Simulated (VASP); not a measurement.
# ZrNbCN (R3m) in VASP: single point with PBEsol

Aim: the single point of ZrNbCN with PBEsol.

Program: VASP 6.6.1. These are calculated values, not measurements. Logs are shortened: lines on timing, memory, paths and dates and some standing lists are left out, and cuts for length are marked.

## Step 1: The cell of the first run

Symmetry: R3m, No. 160, trigonal system. Conventional cell: a = 3.228 Å, b = 3.228 Å, c = 15.907 Å, α = 90.00°, β = 90.00°, γ = 120.00°. Within 3.0 Å of Zr (site symmetry 3m) lie 3 C at 2.30 Å and 3 N at 2.33 Å. Within 2.9 Å of Nb (site symmetry 3m) lie 3 C at 2.23 Å and 3 N at 2.29 Å. C (site symmetry 3m) has 3 Nb at 2.23 Å and 3 Zr at 2.30 Å within 2.9 Å. Within 3.0 Å of N (site symmetry 3m) lie 3 Nb at 2.29 Å and 3 Zr at 2.33 Å.

## Step 2: Single point, PBEsol

The input, INCAR:

```
ALGO = Normal
EDIFF = 1E-6
ENCUT = 600
GGA = PS
GGA_COMPAT = F
ISIF = 2
ISMEAR = -1
LASPH = T
LCHARG = T
LELF = T
LREAL = F
LVHAR = T
LWAVE = F
NBANDS = 25
NELM = 120
PREC = Accurate
SIGMA = 0.15
```

The input, KPOINTS:

```
k-points
0
Gamma
  5 5 5
```

The input, POSCAR:

```
ZrNbCN
1.0
    1.6140109800      0.9318496700      5.3024088700
   -1.6140109800      0.9318496700      5.3024088700
    0.0000000000     -1.8636993400      5.3024088700
Zr Nb C N
1 1 1 1
Direct
    0.2523509999      0.2523509999      0.2523509999
    0.7467779992      0.7467779992      0.7467779992
    0.0032759997      0.0032759997      0.0032759997
    0.4975949997      0.4975949997      0.4975949997
```

Potentials or basis: VASP PAW PBE potentials, release 64 (Zr_sv, Nb_sv, C, N).

The run is started by

```
cat potpaw_PBE.64/Zr_sv/POTCAR potpaw_PBE.64/Nb_sv/POTCAR potpaw_PBE.64/C/POTCAR potpaw_PBE.64/N/POTCAR > POTCAR
mpirun -np 1 vasp_std > vasp.out
```

OUTCAR:

```text
EDIFF = 1E-6
   ENCUT = 600
   GGA = PS
   ISIF = 2
   ISMEAR = -1
   LASPH = T
   LREAL = F
   NELM = 120
   PREC = Accurate

 ion  position               nearest neighbor table
   1  0.252  0.252  0.252-   3 2.30   3 2.30   3 2.30   4 2.33   4 2.33   4 2.33   2 3.17   2 3.17
                             2 3.17   2 3.31   2 3.31   2 3.31
   2  0.747  0.747  0.747-   3 2.23   3 2.23   3 2.23   4 2.29   4 2.29   4 2.29   1 3.17   1 3.17
                             1 3.17   1 3.31   1 3.31   1 3.31
   3  0.003  0.003  0.003-   2 2.23   2 2.23   2 2.23   1 2.30   1 2.30   1 2.30
   4  0.498  0.498  0.498-   2 2.29   2 2.29   2 2.29   1 2.33   1 2.33   1 2.33

  LATTYP: Found a trigonal (rhomboedric) cell.
 ALAT       =     5.6204016828
 COS(alpha) =     0.8350667364

  Lattice vectors:

 A1 = (   1.6140109800,   0.9318496700,   5.3024088700)
 A2 = (  -1.6140109800,   0.9318496700,   5.3024088700)
 A3 = (   0.0000000000,  -1.8636993400,   5.3024088700)

Analysis of symmetry for initial positions (statically):
=====================================================================
 Subroutine PRICEL returns:
 Original cell was already a primitive cell.

 Routine SETGRP: Setting up the symmetry group for a
 trigonal (rhombohedral) supercell.

 Subroutine GETGRP returns: Found  6 space group operations
 (whereof  6 operations were pure point group operations)
 out of a pool of 12 trial point group operations.

The static configuration has the point symmetry C_3v.

Analysis of symmetry for dynamics (positions and initial velocities):
=====================================================================
 Subroutine PRICEL returns:
 Original cell was already a primitive cell.

 Routine SETGRP: Setting up the symmetry group for a
 trigonal (rhombohedral) supercell.

 Subroutine GETGRP returns: Found  6 space group operations
 (whereof  6 operations were pure point group operations)
 out of a pool of 12 trial point group operations.

The dynamic configuration has the point symmetry C_3v.

 Subroutine INISYM returns: Found  6 space group operations
 (whereof  6 operations are pure point group operations),
 and found     1 'primitive' translations

----------------------------------------------------------------------------------------

                                     Primitive cell

  volume of cell :      47.8494
[... 84 lines left out ...]
   LASPH  =      T    aspherical Exc in radial PAW
   ENCUT  =  600.0 eV  44.10 Ry    6.64 a.u.  11.23 11.23 11.23*2*pi/ulx,y,z
   NELM   =    120;   NELMIN=  2; NELMDL= -5     # of ELM steps
   EDIFF  = 0.1E-05   stopping-criterion for ELM
   LREAL  =      F    real-space projection
   EDIFFG = 0.1E-04   stopping-criterion for IOM
   NSW    =      0    number of steps for IOM
   IBRION =     -1    ionic relax: 0-MD 1-quasi-New 2-CG
   NFREE  =      0    steps in history (QN), initial steepest desc. (CG)
   ISIF   =      2    stress and relaxation
   ISYM   =      2    0-nonsym 1-usesym 2-fastsym
   POTIM  = 0.5000    time-step for ionic-motion
   TEBEG  =    0.0;   TEEND  =   0.0 temperature during run
   PSTRESS=    0.0 pullay stress
   NELECT =      34.0000    total number of electrons
   NUPDOWN=      -1.0000    fix difference up-down
   EMIN   =  10.00;   EMAX   =-10.00  energy-range for DOS
   EFERMI =   0.00;   METHOD = LEGACY
   ISMEAR =    -1;   SIGMA  =   0.15  broadening in eV -4-tet -1-fermi 0-gaus
   EFERMI_NEDOS =   21; number of points for ismear=-14 and -15
   IALGO  =     38    algorithm
   IMIX   =      4    mixing-type and parameters
     AMIX     =   0.40;   BMIX     =  1.00
     AMIX_MAG =   1.60;   BMIX_MAG =  1.00
  volume/ion in A,a.u.               =      11.96        80.73
  Fermi-wavevector in a.u.,A,eV,Ry     =   1.460861  2.760627 29.036392  2.134115
  Thomas-Fermi vector in A             =   2.577261
   LORBIT       =      0    0 simple, 1 ext, 2 COOP (PROOUT), +10 PAW based schemes
   GGA     = PS    functional components
   LHFCALC =     F    Hartree Fock is set to
   AEXX    =    0.0000 exact exchange contribution
   IVDW    =     0    specifies the selected vdW correction
   LEPSILON=     F    determine dielectric tensor
   LRPA    =     F    only Hartree local field effects (RPA)
 non-spin polarized calculation
  energy-cutoff  :      600.00
  volume of cell :       47.85
 maximum number of plane-waves:      1622
 NGX is ok and might be reduce to    48
   NGX = 23   NGY = 23   NGZ = 23

 number of electron      34.0000000 magnetization

 Free energy of the ion-electron system (eV)
  ---------------------------------------------------
  ext. energy  EPLUGINS =         0.00000000
  ---------------------------------------------------
  free energy    TOTEN  =       -43.11852907 eV

  energy without entropy =      -43.02091421  energy(sigma->0) =      -43.06972164

 E-fermi :  11.5111     XC(G=0): -12.7790

 val. band max:       11.4752217998   @ k =   0.4000   0.4000   0.4000
 cond. band min:      11.6910526848   @ k =   0.4000   0.4000   0.2000
 fundamental gap:      0.2158308850
 Fermi energy:        11.5110878599

 k-point     1 :       0.0000    0.0000    0.0000
  band No.  band energies     occupation
      1     -44.2381      2.00000
      2     -37.4705      2.00000
      3     -20.4241      2.00000
      4     -20.1073      2.00000
      5     -20.1073      2.00000
      6     -15.7377      2.00000
[... 521 lines left out ...]
     24      14.7721      0.00000
     25      17.0682      0.00000

------------------------ aborting loop because EDIFF is reached ----------------------------------------

  FORCE on cell =-STRESS in cart. coord.  units (eV):
  Direction    XX          YY          ZZ          XY          YZ          ZX
  --------------------------------------------------------------------------------------
  -------------------------------------------------------------------------------------
  Total       -3.0455045     -3.0455044     -3.5103224      0.0000000      0.0000000      0.0000000
  in kB     -101.9748368   -101.9748359   -117.5386728      0.0000000      0.0000000      0.0000000
  external PRESSURE =    -107.1627818 kB  Pullay stress =       0.0000000 kB

 VOLUME and BASIS-vectors are now :
 -----------------------------------------------------------------------------
  energy-cutoff  :      600.00
  volume of cell :       47.85
      direct lattice vectors                 reciprocal lattice vectors
     1.614010980  0.931849670  5.302408870     0.309787236  0.178855745  0.062864510
    -1.614010980  0.931849670  5.302408870    -0.309787236  0.178855745  0.062864510
     0.000000000 -1.863699340  5.302408870     0.000000000 -0.357711489  0.062864510

 POSITION                                       TOTAL-FORCE (eV/Angst)
 -----------------------------------------------------------------------------------
      0.00000      0.00000      4.01420         0.000000      0.000000     -0.221920
      0.00000      0.00000     11.87917         0.000000     -0.000000      0.245012
      0.00000      0.00000      0.05211         0.000000      0.000000      0.049822
      0.00000      0.00000      7.91536         0.000000      0.000000     -0.072914
 -----------------------------------------------------------------------------------
    total drift:                               -0.000000      0.000000     -0.000100

  FREE ENERGIE OF THE ION-ELECTRON SYSTEM (eV)
  ---------------------------------------------------
  free  energy   TOTEN  =       -43.1185290720 eV

  energy  without entropy=      -43.0209142136  energy(sigma->0) =      -43.06972164
```

Run time: 73 s. Hardware: 1 thread of Intel Xeon 8481C, shared host; peak memory 0.34 GiB.

What came out:

```
Free energy            : -43.1185 eV
Pressure               : -10.7 GPa
Largest force          : 0.245 eV/Å
Band gap on the k mesh : zero (bands 17 and 18 overlap by 1.11 eV)
```

Forces in eV/Å, atoms in the order of the input:
```
Zr   0.000  0.000 -0.222
Nb   0.000  0.000  0.245
C    0.000  0.000  0.050
N    0.000  0.000 -0.073
```

Caveat: the k points lie up to 0.46 Å⁻¹ apart, too coarse for converged energies and pressures of a metal; the PAW data sets were made with another functional, which shifts forces and pressure a little.

The gap in the log of VASP goes by the Fermi energy; the results here count the filled bands.